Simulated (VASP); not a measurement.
# LiAl16O24 (a cell with a defect) in VASP: a series of runs, part 2 of 2

VASP 6.6.1. Earlier steps stand in the parts before.

## Step 3: Single point, PBE

Input file INCAR:

```
SYSTEM = LiAl16O24
ALGO     = Normal         ! electronic algorithm
EDIFF    = 1E-7           ! SCF threshold, eV
ENCUT    = 520            ! plane-wave cutoff, eV
GGA      = PE             ! functional
ISIF     = 2              ! what is computed and relaxed
ISMEAR   = -1             ! smearing method
LASPH    = .True.         ! aspherical terms in the spheres
LCHARG   = .True.         ! write CHGCAR
LELF     = .True.         ! ELF
LREAL    = Auto         
LVHAR    = .True.       
LWAVE    = .False.        ! write WAVECAR
NBANDS   = 124            ! bands
NELECT   = 194.0        
NELM     = 60             ! most SCF steps
PREC     = Accurate       ! precision mode
SIGMA    = 0.01           ! smearing width, eV
```

Input file KPOINTS:

```
k-points
0
Gamma
  1 1 1
  0 0 0
```

Input file POSCAR:

```
LiAl16O24
1.0
    2.4039417600      1.3879164200      4.3742070900
   -4.8078835200      2.7758328500      8.7484141900
    0.0000000000     -5.5516656900      8.7484141900
Al O Li
16 24 1
Direct
    0.6247085070      0.3177853335      0.3609372888
    0.8524048209      0.4346119320      0.4241562545
    0.1591845614      0.0620313312      0.0756298194
    0.3718447307      0.1684936985      0.1869076434
    0.6320445055      0.3303616184      0.8157080835
    0.8376073934      0.4486943959      0.8954854230
    0.1422049845      0.0742720782      0.5793447745
    0.3363809904      0.1721117632      0.6911506204
    0.6491753233      0.8240296698      0.3238659923
    0.8454608246      0.9273408069      0.4305226880
    0.1419879316      0.5738761571      0.0734103408
    0.3528067129      0.6753097859      0.1724803637
    0.6444828463      0.8271348944      0.8232043843
    0.8533482777      0.9267833844      0.9266660021
    0.1489711071      0.5805211074      0.5653993199
    0.3450053836      0.6825447903      0.6717596296
    0.4446058013      0.0220253781      0.3847833388
    0.9402821604      0.1263388659      0.2883616762
    0.0462047677      0.3692078985      0.2265822258
    0.7530282146      0.2172261385      0.0425700480
    0.2376668282      0.2854179407      0.4678358413
    0.5441320486      0.4848646489      0.1124095109
    0.4448637963      0.0215445439      0.8815752052
    0.9371187047      0.1303835223      0.7789356463
    0.0429213328      0.3780784989      0.7186439462
    0.7328479847      0.2168034791      0.5473544591
    0.2423765784      0.2919829843      0.9516811148
    0.5463964489      0.4826169834      0.6168432811
    0.4435112221      0.5253286893      0.3765942074
    0.9424802146      0.6304952134      0.2717348585
    0.0542765349      0.8702402234      0.2275592163
    0.7479311134      0.7165131648      0.0341030358
    0.2493183219      0.7875304611      0.4625629605
    0.5501816608      0.9815834037      0.1221286828
    0.4325267293      0.5267157693      0.8743390102
    0.9381079121      0.6379413670      0.7646067352
    0.0512757062      0.8739859845      0.7267167416
    0.7472322692      0.7175054974      0.5326771154
    0.2470635496      0.7881204627      0.9641344645
    0.5466482110      0.9804537574      0.6244060737
    0.8844245242      0.3050467095      0.1234701502
```

Potentials or basis: VASP PAW PBE potentials, release 64 (Al, O, Li_sv).

On the command line:

```bash
$ cat potpaw_PBE.64/Al/POTCAR potpaw_PBE.64/O/POTCAR potpaw_PBE.64/Li_sv/POTCAR > POTCAR
$ mpirun -np 1 vasp_gam > vasp.out
```

Run time: 3.3 min. Hardware: 1 thread of Intel Xeon Platinum 8259CL at 2.50GHz (Skylake/Cascade Lake), shared host; peak memory 0.52 GiB.

The run converged. Its results:

| Property | Result |
| --- | --- |
| Free energy | -305.4510 eV |
| Largest force | 0.104 eV/Å |

Forces in eV/Å, atoms in the order of the input:
```
Al  -0.045  0.028 -0.019
Al   0.009 -0.009 -0.005
Al   0.012  0.018 -0.024
Al  -0.016 -0.001 -0.027
Al   0.005  0.004 -0.015
Al   0.007  0.029 -0.031
Al  -0.010 -0.019 -0.017
Al   0.003  0.020 -0.025
Al   0.008  0.007 -0.019
Al   0.005  0.005  0.009
Al   0.008  0.012 -0.001
Al   0.012 -0.004  0.011
Al  -0.002  0.005 -0.006
Al  -0.004 -0.004  0.001
Al  -0.010  0.017  0.004
Al   0.015 -0.006  0.012
O   -0.004  0.014  0.012
O    0.073 -0.073 -0.005
O   -0.001  0.003  0.016
O   -0.010  0.012  0.009
O   -0.001 -0.015  0.012
O   -0.057 -0.027  0.017
O   -0.007 -0.003  0.009
O   -0.001 -0.008  0.004
O    0.011 -0.005  0.022
O    0.020  0.008  0.012
O    0.043  0.033  0.003
O   -0.005  0.003  0.008
O   -0.009 -0.004 -0.002
O   -0.016  0.003  0.006
O   -0.004 -0.009  0.012
O   -0.009 -0.004 -0.003
O   -0.006 -0.009 -0.005
O    0.009 -0.011  0.006
O   -0.012 -0.005  0.012
O   -0.007 -0.019  0.005
O   -0.006  0.010  0.000
O   -0.001 -0.013  0.004
O    0.005  0.000 -0.004
O    0.010  0.002  0.005
Li  -0.014  0.017 -0.007
```

Levels at points of the mesh, in eV from the Fermi level:
| k point | band 93 | band 94 | band 95 | band 96 | band 97 | band 98 | band 99 | band 100 | band 101 | band 102 |
| --- | --- | --- | --- | --- | --- | --- | --- | --- | --- | --- |
| (0.00, 0.00, 0.00) | -0.65 | -0.57 | -0.51 | -0.34 | -0.30 | 5.36 | 7.80 | 8.29 | 8.48 | 8.54 |

Caveat: the k points lie up to 1.22 Å⁻¹ apart; the cell carries a net charge on a neutralising background, which shifts energy and pressure; the cell is charged against a uniform background, so pressure and absolute levels hang on convention.

## Step 4: Single point, PBE

Input file INCAR:

```
SYSTEM = LiAl16O24
  PREC = Accurate
  ENCUT = 520
  EDIFF = 1E-7
  ISMEAR = -1
  SIGMA = 0.01
  LREAL = Auto
  LASPH = .True.
  NELM = 100
  ALGO = Normal
  ISIF = 2
  LWAVE = .False.
  LCHARG = .False.
  GGA = PE
  NBANDS = 124
  NELECT = 194.0
```

Input file KPOINTS:

```
Automatic mesh
0
Gamma
  1 1 1
  0 0 0
```

Input file POSCAR:

```
LiAl16O24
1.0
    2.4039417600      1.3879164200      4.3742070900
   -4.8078835200      2.7758328500      8.7484141900
    0.0000000000     -5.5516656900      8.7484141900
Al O Li
16 24 1
Direct
    0.6457938205      0.3233291170      0.3543486841
    0.8598347926      0.4341806028      0.4266113522
    0.1611526967      0.0611033308      0.0714295725
    0.3425415006      0.1707324677      0.1797487135
    0.6326903951      0.3271505758      0.8221953479
    0.8528412434      0.4448079224      0.9035055582
    0.1452783459      0.0724966986      0.5779326599
    0.3389332161      0.1737468698      0.6861469075
    0.6462824024      0.8253006213      0.3233734944
    0.8459087861      0.9254688550      0.4302551120
    0.1416674464      0.5749728085      0.0733745523
    0.3523699150      0.6754460128      0.1740056545
    0.6442927375      0.8267675789      0.8227653338
    0.8541575601      0.9261574266      0.9255046681
    0.1484522119      0.5785147373      0.5681958624
    0.3480117995      0.6798161986      0.6740590367
    0.4430857498      0.0253303427      0.3798247054
    0.9391007244      0.1278397128      0.2865424683
    0.0570862231      0.3695043668      0.2299353630
    0.7484168081      0.2071787752      0.0375971174
    0.2527937302      0.2862988255      0.4649014184
    0.5547474522      0.4829371504      0.1138070878
    0.4461004597      0.0217410684      0.8784865655
    0.9381237586      0.1302982647      0.7767015906
    0.0466806100      0.3758430212      0.7231606538
    0.7393206427      0.2163188361      0.5459260986
    0.2318145297      0.2875048081      0.9648699655
    0.5484673000      0.4799484923      0.6204922549
    0.4457934224      0.5268660137      0.3773550347
    0.9447359286      0.6307455533      0.2721197239
    0.0526595472      0.8705114147      0.2276524384
    0.7474971529      0.7161541262      0.0341734773
    0.2487249667      0.7866753257      0.4635795490
    0.5466867388      0.9772177428      0.1221515580
    0.4381248736      0.5239493988      0.8776740047
    0.9411678250      0.6365891821      0.7662034567
    0.0526357328      0.8726719811      0.7267765704
    0.7472266870      0.7169642157      0.5334757487
    0.2471658438      0.7866721974      0.9648954674
    0.5479179273      0.9788075703      0.6234021803
    0.6970672377      0.2734165744      0.1686761823
```

On the command line:

```bash
$ cat potpaw_PBE.64/Al/POTCAR potpaw_PBE.64/O/POTCAR potpaw_PBE.64/Li_sv/POTCAR > POTCAR
$ mpirun -np 1 vasp_gam > vasp.out
```

It took 3.1 min on 1 thread of Intel Xeon Platinum 8259CL at 2.50GHz (Skylake/Cascade Lake), shared host; peak memory 0.52 GiB.

It converged, with:

* Free energy: -306.3157 eV
* Largest force: 1.796 eV/Å

Forces in eV/Å, atoms in the order of the input:
```
Al   0.014  0.213  0.181
Al   0.040  0.001  0.119
Al   0.019  0.090 -0.039
Al  -0.149  0.029 -0.288
Al   0.043 -0.053  0.075
Al   0.104 -0.020  0.218
Al   0.025  0.026 -0.010
Al   0.002  0.101 -0.003
Al  -0.022  0.033 -0.004
Al   0.028  0.029  0.013
Al  -0.020  0.033  0.038
Al  -0.004  0.016  0.056
Al  -0.001  0.029  0.002
Al   0.006  0.037  0.009
Al   0.007 -0.005  0.037
Al   0.036 -0.003  0.052
O   -0.049  0.099 -0.008
O    0.043  0.022  0.035
O    0.059  0.032  0.175
O    0.077  0.059 -0.323
O    0.053  0.099  0.115
O    0.017  0.047  0.155
O    0.000  0.060 -0.009
O   -0.004  0.048  0.002
O    0.045 -0.015  0.093
O    0.043  0.066  0.066
O   -0.008 -0.160  0.085
O    0.032 -0.017  0.064
O   -0.015  0.031  0.094
O    0.004  0.033  0.060
O   -0.009  0.020  0.022
O   -0.001  0.026  0.026
O   -0.001  0.016  0.025
O    0.028 -0.001 -0.066
O    0.050 -0.008  0.083
O    0.024  0.008  0.063
O    0.015  0.034  0.020
O    0.004  0.019  0.032
O    0.013  0.016  0.014
O    0.020  0.035  0.001
Li  -0.564 -1.124 -1.282
```

Levels at points of the mesh, in eV from the Fermi level:
```tsv
k point	band 95	band 96	band 97	band 98	band 99	band 100
(0.00, 0.00, 0.00)	-0.50	-0.32	-0.27	5.43	7.89	8.31
```

Caveat: the k points lie up to 1.22 Å⁻¹ apart; the cell carries a net charge on a neutralising background, which shifts energy and pressure; the cell is charged against a uniform background, so pressure and absolute levels hang on convention.

## Step 5: Single point, r2SCANh

Input file POSCAR:

```
LiAl16O24
1.0
    2.4039417600      1.3879164200      4.3742070900
   -4.8078835200      2.7758328500      8.7484141900
    0.0000000000     -5.5516656900      8.7484141900
Al O Li
16 24 1
Direct
    0.6247084500      0.3177853500      0.3609373000
    0.8524048200      0.4346119900      0.4241562300
    0.1591845600      0.0620313500      0.0756297900
    0.3718446800      0.1684937000      0.1869076200
    0.6320444400      0.3303616600      0.8157081200
    0.8376073100      0.4486944100      0.8954854500
    0.1422050200      0.0742721100      0.5793447700
    0.3363810500      0.1721117200      0.6911506300
    0.6491753500      0.8240296500      0.3238659500
    0.8454609400      0.9273407700      0.4305226700
    0.1419880500      0.5738761300      0.0734103600
    0.3528067800      0.6753097200      0.1724803500
    0.6444827800      0.8271348400      0.8232044200
    0.8533482800      0.9267834700      0.9266659600
    0.1489710200      0.5805210700      0.5653993600
    0.3450053400      0.6825448100      0.6717596100
    0.4446058100      0.0220253900      0.3847832900
    0.9402821700      0.1263388300      0.2883616600
    0.0462047700      0.3692079600      0.2265822200
    0.7530282900      0.2172261200      0.0425700500
    0.2376667200      0.2854179600      0.4678358600
    0.5441320100      0.4848646800      0.1124095100
    0.4448637500      0.0215446000      0.8815752300
    0.9371187600      0.1303835400      0.7789355800
    0.0429212500      0.3780784800      0.7186439600
    0.7328479900      0.2168034800      0.5473544800
    0.2423767000      0.2919829900      0.9516810700
    0.5463965000      0.4826169200      0.6168433000
    0.4435112900      0.5253286300      0.3765942800
    0.9424801300      0.6304952000      0.2717348700
    0.0542764800      0.8702402500      0.2275592400
    0.7479311500      0.7165131300      0.0341031000
    0.2493183400      0.7875304900      0.4625628900
    0.5501816800      0.9815834100      0.1221286700
    0.4325267600      0.5267157700      0.8743390300
    0.9381078100      0.6379413500      0.7646067800
    0.0512757600      0.8739859800      0.7267166800
    0.7472323500      0.7175054400      0.5326770900
    0.2470636700      0.7881204400      0.9641344600
    0.5466482400      0.9804537500      0.6244060200
    0.8844245400      0.3050466800      0.1234701300
```

Input file INCAR.step1:

```
ALGO = Normal ; EDIFF = 1E-5
ENCUT = 520 ; GGA = PE
ISIF = 2 ; ISMEAR = -1
LASPH = True ; LCHARG = False
LREAL = Auto ; LWAVE = True
NBANDS = 124 ; NELECT = 194.0
NELM = 100 ; PREC = Accurate
SIGMA = 0.01
```

Input file INCAR.step2:

```
AEXX = 0.1 ; ALGO = Normal
EDIFF = 1E-7 ; ENCUT = 520
ISIF = 2 ; ISMEAR = -1
ISTART = 1 ; LASPH = True
LCHARG = False ; LHFCALC = True
LMIXTAU = True ; LREAL = Auto
LWAVE = False ; METAGGA = R2SCAN
NBANDS = 124 ; NELECT = 194.0
NELM = 100 ; PREC = Accurate
PRECFOCK = Fast ; SIGMA = 0.01
```

Input file KPOINTS:

```
k-points
0
Gamma
  1 1 1
```

On the command line:

```bash
$ cat potpaw_PBE.64/Al/POTCAR potpaw_PBE.64/O/POTCAR potpaw_PBE.64/Li_sv/POTCAR > POTCAR
$ cp INCAR.step1 INCAR
$ mpirun -np 1 vasp_gam > vasp.out
$ cp INCAR.step2 INCAR
$ mpirun -np 1 vasp_gam > vasp.out
```

Wall time 20 min (1 thread of Intel Xeon Platinum 8259CL at 2.50GHz (Skylake/Cascade Lake), shared host); peak memory 0.68 GiB.

Results (log left out):

```yaml
Free_energy: -415.7995 eV
Largest_force: 0.183 eV/Å
```

Forces in eV/Å, atoms in the order of the input:
```
Al  -0.042 -0.044  0.097
Al  -0.013 -0.003 -0.009
Al   0.074  0.034 -0.039
Al   0.054 -0.073 -0.014
Al  -0.049  0.057 -0.039
Al  -0.001  0.080 -0.084
Al   0.009 -0.048  0.037
Al   0.041 -0.007 -0.070
Al   0.010 -0.002  0.029
Al  -0.005  0.013 -0.016
Al   0.000  0.013  0.066
Al   0.025  0.006 -0.055
Al  -0.026  0.024  0.038
Al   0.002  0.026 -0.045
Al  -0.017  0.020  0.060
Al   0.020 -0.014 -0.044
O    0.008  0.105  0.013
O    0.068 -0.065 -0.032
O   -0.010 -0.031 -0.002
O   -0.007 -0.013  0.033
O    0.028 -0.045  0.063
O   -0.158  0.007 -0.030
O   -0.011  0.006  0.005
O    0.041  0.036  0.012
O   -0.050 -0.092  0.088
O   -0.052  0.139 -0.107
O    0.045  0.013  0.034
O   -0.014 -0.018 -0.003
O    0.075 -0.037 -0.024
O    0.035 -0.017  0.002
O   -0.066  0.026  0.010
O   -0.033  0.053 -0.008
O    0.036 -0.095 -0.007
O   -0.036 -0.054  0.004
O    0.084  0.063  0.061
O    0.057 -0.050 -0.037
O   -0.048  0.003  0.001
O   -0.037  0.063  0.004
O    0.025 -0.054  0.005
O   -0.021 -0.044  0.005
Li  -0.042  0.021 -0.003
```

Levels at points of the mesh, in eV from the Fermi level:
| k point | band 93 | band 94 | band 95 | band 96 | band 97 | band 98 | band 99 | band 100 | band 101 | band 102 |
| --- | --- | --- | --- | --- | --- | --- | --- | --- | --- | --- |
| (0.00, 0.00, 0.00) | -0.68 | -0.59 | -0.54 | -0.34 | -0.29 | 7.23 | 9.75 | 10.28 | 10.47 | 10.50 |

Caveat: the k points lie up to 1.22 Å⁻¹ apart; the cell carries a net charge on a neutralising background, which shifts energy and pressure; the cell is charged against a uniform background, so pressure and absolute levels hang on convention; the PAW data sets were made with another functional, which shifts forces and pressure a little.
